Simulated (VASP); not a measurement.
# PrMgNi4 (F-43m) in VASP: single point with LDA

Aim: the single point of PrMgNi4 with LDA.

All numbers are computed with VASP 6.6.1; they aren't measurements. Logs are shortened: lines on timing, memory, paths and dates and some standing lists are left out, and cuts for length are marked.

### 1 The cell of the first run

It takes space group F-43m (No. 216, cubic). Conventional cell: a = 6.837 Å, b = 6.837 Å, c = 6.837 Å, α = 90.00°, β = 90.00°, γ = 90.00°. Within 3.7 Å of Pr (site symmetry -43m) lie 12 Ni at 2.84 Å and 4 Mg at 2.96 Å. Within 3.7 Å of Mg (site symmetry -43m) lie 12 Ni at 2.83 Å and 4 Pr at 2.96 Å. Ni (site symmetry 3m) has 6 Ni at 2.39 to 2.44 Å and 3 Mg at 2.83 Å and 3 Pr at 2.84 Å within 3.2 Å.

### 2 Single point, LDA, collinear spin, ferromagnetic start

Input file INCAR:

```
SYSTEM = PrMgNi4
ALGO = Normal
EDIFF = 1E-6
ENCUT = 520
GGA = CA
ISIF = 2
ISMEAR = 0
ISPIN = 2
LASPH = .True.
LCHARG = .True.
LELF = .True.
LMAXMIX = 6
LORBIT = 11
LREAL = .False.
LVHAR = .True.
LWAVE = .False.
MAGMOM = 2 0 2 2 2 2
NBANDS = 40
NELM = 150
PREC = Accurate
SIGMA = 0.1
```

Input file KPOINTS:

```
k-points
0
Gamma
  8 8 8
  0 0 0
```

Input file POSCAR:

```
PrMgNi4
1.0
    0.0000000000      3.4185024581      3.4185024581
    3.4185024581      0.0000000000      3.4185024581
    3.4185024581      3.4185024581      0.0000000000
Pr Mg Ni
1 1 4
Direct
    0.5000000000      0.5000000000      0.5000000000
    0.2500000000      0.2500000000      0.2500000000
    0.8761577416      0.3715267753      0.8761577416
    0.8761577416      0.8761577416      0.8761577416
    0.8761577416      0.8761577416      0.3715267753
    0.3715267753      0.8761577416      0.8761577416
```

Potentials or basis: VASP PAW PBE potentials, release 64 (Pr, Mg, Ni).

Command:

```bash
> cat potpaw_PBE.64/Pr/POTCAR potpaw_PBE.64/Mg/POTCAR potpaw_PBE.64/Ni/POTCAR > POTCAR
> mpirun -np 1 vasp_std > vasp.out
```

OUTCAR:

```text
SYSTEM = PrMgNi4
   EDIFF = 1E-6
   ENCUT = 520
   GGA = CA
   ISIF = 2
   ISMEAR = 0
   ISPIN = 2
   LASPH = .True.
   LORBIT = 11
   LREAL = .False.
   NELM = 150
   PREC = Accurate

 ion  position               nearest neighbor table
   1  0.500  0.500  0.500-   3 2.84   6 2.84   5 2.84   6 2.84   3 2.84   5 2.84   4 2.84   4 2.84
                             4 2.84   3 2.84   5 2.84   6 2.84   2 2.96   2 2.96   2 2.96   2 2.96
   2  0.250  0.250  0.250-   3 2.83   5 2.83   6 2.83   4 2.83   4 2.83   4 2.83   3 2.83   5 2.83
                             6 2.83   3 2.83   5 2.83   6 2.83   1 2.96   1 2.96   1 2.96   1 2.96
   3  0.876  0.372  0.876-   4 2.39   5 2.39   6 2.39   5 2.44   4 2.44   6 2.44   2 2.83   2 2.83
                             2 2.83   1 2.84   1 2.84   1 2.84
   4  0.876  0.876  0.876-   3 2.39   5 2.39   6 2.39   5 2.44   3 2.44   6 2.44   2 2.83   2 2.83
                             2 2.83   1 2.84   1 2.84   1 2.84
   5  0.876  0.876  0.372-   3 2.39   4 2.39   6 2.39   4 2.44   3 2.44   6 2.44   2 2.83   2 2.83
                             2 2.83   1 2.84   1 2.84   1 2.84
   6  0.372  0.876  0.876-   3 2.39   4 2.39   5 2.39   4 2.44   5 2.44   3 2.44   2 2.83   2 2.83
                             2 2.83   1 2.84   1 2.84   1 2.84

  LATTYP: Found a face centered cubic cell.
 ALAT       =     6.8370049162

  Lattice vectors:

 A1 = (   0.0000000000,   3.4185024581,   3.4185024581)
 A2 = (   3.4185024581,   0.0000000000,   3.4185024581)
 A3 = (   3.4185024581,   3.4185024581,   0.0000000000)

Analysis of symmetry for initial positions (statically):
=====================================================================
 Subroutine PRICEL returns:
 Original cell was already a primitive cell.

 Routine SETGRP: Setting up the symmetry group for a
 face centered cubic supercell.

 Subroutine GETGRP returns: Found 24 space group operations
 (whereof 24 operations were pure point group operations)
 out of a pool of 48 trial point group operations.

The static configuration has the point symmetry T_d .

Analysis of symmetry for dynamics (positions and initial velocities):
=====================================================================
 Subroutine PRICEL returns:
 Original cell was already a primitive cell.

 Routine SETGRP: Setting up the symmetry group for a
 face centered cubic supercell.

 Subroutine GETGRP returns: Found 24 space group operations
 (whereof 24 operations were pure point group operations)
 out of a pool of 48 trial point group operations.

The dynamic configuration has the point symmetry T_d .

Analysis of structural, dynamic, and magnetic symmetry:
=====================================================================
 Subroutine PRICEL returns:
 Original cell was already a primitive cell.

 Routine SETGRP: Setting up the symmetry group for a
 face centered cubic supercell.

 Subroutine GETGRP returns: Found 24 space group operations
 (whereof 24 operations were pure point group operations)
 out of a pool of 48 trial point group operations.

The overall configuration has the point symmetry T_d .

 Subroutine INISYM returns: Found 24 space group operations
 (whereof 24 operations are pure point group operations),
 and found     1 'primitive' translations

----------------------------------------------------------------------------------------

                                     Primitive cell

  volume of cell :      79.8983

  direct lattice vectors                    reciprocal lattice vectors
     0.000000000  3.418502458  3.418502458    -0.146262876  0.146262876  0.146262876
     3.418502458  0.000000000  3.418502458     0.146262876 -0.146262876  0.146262876
     3.418502458  3.418502458  0.000000000     0.146262876  0.146262876 -0.146262876

  length of vectors
     4.834492539  4.834492539  4.834492539     0.253334732  0.253334732  0.253334732

  position of ions in fractional coordinates (direct lattice)
     0.500000000  0.500000000  0.500000000
     0.250000000  0.250000000  0.250000000
     0.876157742  0.371526775  0.876157742
     0.876157742  0.876157742  0.876157742
     0.876157742  0.876157742  0.371526775
     0.371526775  0.876157742  0.876157742

  ion indices of the primitive-cell ions
   primitive index   ion index
                 1           1
                 2           2
                 3           3
                 4           4
                 5           5
                 6           6

----------------------------------------------------------------------------------------

 KPOINTS: k-points

Automatic generation of k-mesh.
 Grid dimensions read from file:
 generate k-points for:    8    8    8

 Generating k-lattice:

  Cartesian coordinates                     Fractional coordinates (reciprocal lattice)
    -0.018282859  0.018282859  0.018282859     0.125000000  0.000000000  0.000000000
     0.018282859 -0.018282859  0.018282859     0.000000000  0.125000000  0.000000000
     0.018282859  0.018282859 -0.018282859     0.000000000  0.000000000  0.125000000

  Length of vectors
     0.031666841  0.031666841  0.031666841

  Shift w.r.t. Gamma in fractional coordinates (k-lattice)
     0.000000000  0.000000000  0.000000000

 Subroutine IBZKPT returns following result:
 ===========================================

 Found     29 irreducible k-points:

 Following reciprocal coordinates:
            Coordinates               Weight
  0.000000  0.000000  0.000000      1.000000
  0.125000  0.000000  0.000000      8.000000
  0.250000  0.000000  0.000000      8.000000
  0.375000  0.000000  0.000000      8.000000
  0.500000  0.000000  0.000000      4.000000
  0.125000  0.125000  0.000000      6.000000
[... 16 lines left out ...]
  0.500000  0.250000  0.125000     48.000000
 -0.375000  0.250000  0.125000     24.000000
 [... further k-points ...]
   k-points           NKPTS =     29   k-points in BZ     NKDIM =     29   number of bands    NBANDS=     40
   number of dos      NEDOS =    301   number of ions     NIONS =      6
   total plane-waves  NPLWV =  46656
   dimension x,y,z NGX =    36 NGY =   36 NGZ =   36
   dimension x,y,z NGXF=    72 NGYF=   72 NGZF=   72
   ions per type =               1   1   4
   NGX,Y,Z   is equivalent  to a cutoff of  12.38, 12.38, 12.38 a.u.
   NGXF,Y,Z  is equivalent  to a cutoff of  24.76, 24.76, 24.76 a.u.
 SYSTEM =  PrMgNi4
   PREC   = accura    normal or accurate (medium, high low for compatibility)
   ISTART =      0    job   : 0-new  1-cont  2-samecut
   ICHARG =      2    charge: 1-file 2-atom 10-const
   ISPIN  =      2    spin polarized calculation?
   LNONCOLLINEAR =      F non collinear calculations
   LSORBIT =      F    spin-orbit coupling
   LASPH  =      T    aspherical Exc in radial PAW
   ENCUT  =  520.0 eV  38.22 Ry    6.18 a.u.   8.99  8.99  8.99*2*pi/ulx,y,z
   NELM   =    150;   NELMIN=  2; NELMDL= -5     # of ELM steps
   EDIFF  = 0.1E-05   stopping-criterion for ELM
   LREAL  =      F    real-space projection
   EDIFFG = 0.1E-04   stopping-criterion for IOM
   NSW    =      0    number of steps for IOM
   IBRION =     -1    ionic relax: 0-MD 1-quasi-New 2-CG
   NFREE  =      0    steps in history (QN), initial steepest desc. (CG)
   ISIF   =      2    stress and relaxation
   ISYM   =      2    0-nonsym 1-usesym 2-fastsym
   POTIM  = 0.5000    time-step for ionic-motion
   TEBEG  =    0.0;   TEEND  =   0.0 temperature during run
   PSTRESS=    0.0 pullay stress
   NELECT =      55.0000    total number of electrons
   NUPDOWN=      -1.0000    fix difference up-down
   EMIN   =  10.00;   EMAX   =-10.00  energy-range for DOS
   EFERMI =   0.00;   METHOD = LEGACY
   ISMEAR =     0;   SIGMA  =   0.10  broadening in eV -4-tet -1-fermi 0-gaus
   EFERMI_NEDOS =   21; number of points for ismear=-14 and -15
   IALGO  =     38    algorithm
   IMIX   =      4    mixing-type and parameters
     AMIX     =   0.40;   BMIX     =  1.00
     AMIX_MAG =   1.60;   BMIX_MAG =  1.00
  volume/ion in A,a.u.               =      13.32        89.86
  Fermi-wavevector in a.u.,A,eV,Ry     =   1.445495  2.731589 28.428760  2.089455
  Thomas-Fermi vector in A             =   2.563670
   LORBIT       =     11    0 simple, 1 ext, 2 COOP (PROOUT), +10 PAW based schemes
   GGA     = CA    functional components
   LHFCALC =     F    Hartree Fock is set to
   AEXX    =    0.0000 exact exchange contribution
   IVDW    =     0    specifies the selected vdW correction
   LEPSILON=     F    determine dielectric tensor
   LRPA    =     F    only Hartree local field effects (RPA)
 spin polarized calculation
 Gauss-broadening in eV      SIGMA  =   0.10
  energy-cutoff  :      520.00
  volume of cell :       79.90
 maximum number of plane-waves:      2180
   NGX = 17   NGY = 17   NGZ = 17

 number of electron      54.9999972 magnetization       0.6055426

 number of electron      54.9999975 magnetization      -1.0854735

 Free energy of the ion-electron system (eV)
  ---------------------------------------------------
  ext. energy  EPLUGINS =         0.00000000
  ---------------------------------------------------
  free energy    TOTEN  =       -36.67701632 eV

  energy without entropy =      -36.61883580  energy(sigma->0) =      -36.64792606

 E-fermi :   8.4577     XC(G=0): -12.6588

 val. band max:        8.4497299073   @ k =   0.3750   0.2500   0.1250
 cond. band min:       8.4721437536   @ k =   0.2500   0.1250   0.0000
 fundamental gap:      0.0224138463
 Fermi energy:         8.4576627256

 spin component 1

 k-point     1 :       0.0000    0.0000    0.0000
  band No.  band energies     occupation
      1     -26.1970      1.00000
      2      -8.6014      1.00000
      3      -8.6014      1.00000
      4      -8.6014      1.00000
      5       0.7297      1.00000
      6       4.1102      1.00000
[... 31 lines left out ...]
     38      10.0865      0.00000
     39      13.4059      0.00000
[... 964 lines left out ...]
     38      11.6252      0.00000
     39      12.5063      0.00000

 [... further k-points ...]

 spin component 2

 k-point     1 :       0.0000    0.0000    0.0000
  band No.  band energies     occupation
      1     -26.8929      1.00000
      2      -9.1338      1.00000
      3      -9.1338      1.00000
      4      -9.1338      1.00000
      5       0.6866      1.00000
      6       4.2010      1.00000
[... 31 lines left out ...]
     38       9.6968      0.00000
     39      13.3476      0.00000
[... 964 lines left out ...]
     38      11.4768      0.00000
     39      12.4036      0.00000

 [... further k-points ...]

 [bands above 39 left out]

------------------------ aborting loop because EDIFF is reached ----------------------------------------

  FORCE on cell =-STRESS in cart. coord.  units (eV):
  Direction    XX          YY          ZZ          XY          YZ          ZX
  --------------------------------------------------------------------------------------
  -------------------------------------------------------------------------------------
  Total        0.2242062      0.2242062      0.2242062     -0.0000000      0.0000000      0.0000000
  in kB        4.4959402      4.4959402      4.4959402     -0.0000000      0.0000000      0.0000000
  external PRESSURE =       4.4959402 kB  Pullay stress =       0.0000000 kB

 VOLUME and BASIS-vectors are now :
 -----------------------------------------------------------------------------
  energy-cutoff  :      520.00
  volume of cell :       79.90
      direct lattice vectors                 reciprocal lattice vectors
     0.000000000  3.418502458  3.418502458    -0.146262876  0.146262876  0.146262876
     3.418502458  0.000000000  3.418502458     0.146262876 -0.146262876  0.146262876
     3.418502458  3.418502458  0.000000000     0.146262876  0.146262876 -0.146262876

 POSITION                                       TOTAL-FORCE (eV/Angst)
 -----------------------------------------------------------------------------------
      3.41850      3.41850      3.41850         0.000000     -0.000000      0.000000
      1.70925      1.70925      1.70925         0.000000     -0.000000     -0.000000
      4.26521      5.99029      4.26521        -0.000253      0.000253     -0.000253
      5.99029      5.99029      5.99029         0.000253      0.000253      0.000253
      4.26521      4.26521      5.99029        -0.000253     -0.000253      0.000253
      5.99029      4.26521      4.26521         0.000253     -0.000253     -0.000253
 -----------------------------------------------------------------------------------
    total drift:                               -0.000001     -0.000001     -0.000001

  FREE ENERGIE OF THE ION-ELECTRON SYSTEM (eV)
  ---------------------------------------------------
  free  energy   TOTEN  =       -36.6770163189 eV

  energy  without entropy=      -36.6188357988  energy(sigma->0) =      -36.64792606

 total charge

# of ion       s       p       d       f       tot
--------------------------------------------------
    1        1.972   5.279   0.801   2.004  10.057
    2        0.241   0.159   0.035   0.000   0.435
    3        0.568   0.497   8.387   0.000   9.452
    4        0.568   0.497   8.387   0.000   9.452
    5        0.568   0.497   8.387   0.000   9.452
    6        0.568   0.497   8.387   0.000   9.452
--------------------------------------------------
tot          4.485   7.427  34.384   2.004  48.301

 magnetization (x)

# of ion       s       p       d       f       tot
--------------------------------------------------
    1        0.002   0.010  -0.046  -1.508  -1.542
    2        0.002  -0.007  -0.001   0.000  -0.006
    3        0.000  -0.010   0.178   0.000   0.169
    4        0.000  -0.010   0.178   0.000   0.169
    5        0.000  -0.010   0.178   0.000   0.169
    6        0.000  -0.010   0.178   0.000   0.169
--------------------------------------------------
tot          0.005  -0.037   0.666  -1.508  -0.874
```

Run time: 9.5 min. Hardware: 1 thread of Intel Xeon Platinum 8375C at 2.90GHz (Ice Lake), shared host; peak memory 0.3 GiB.

What came out:

```yaml
Free_energy: -36.6770 eV
Pressure: 0.4 GPa
Net_moment: -1.09 μB per cell
Site_moments: Pr -1.54; Mg -0.01; Ni +0.17 μB
Valence_electrons_inside_the_program's_atomic_spheres: Pr 10.06; Mg 0.43; Ni 9.45
```

Caveat: the magnetic or orbital state may not be the lowest; the PAW data sets were made with another functional, which shifts forces and pressure a little; spin-orbit coupling is left out, which moves the levels of the heavy elements; semilocal functionals describe open f shells poorly, which spoils levels, moments and volumes. The state reached can hang on the start; a lower one may exist.
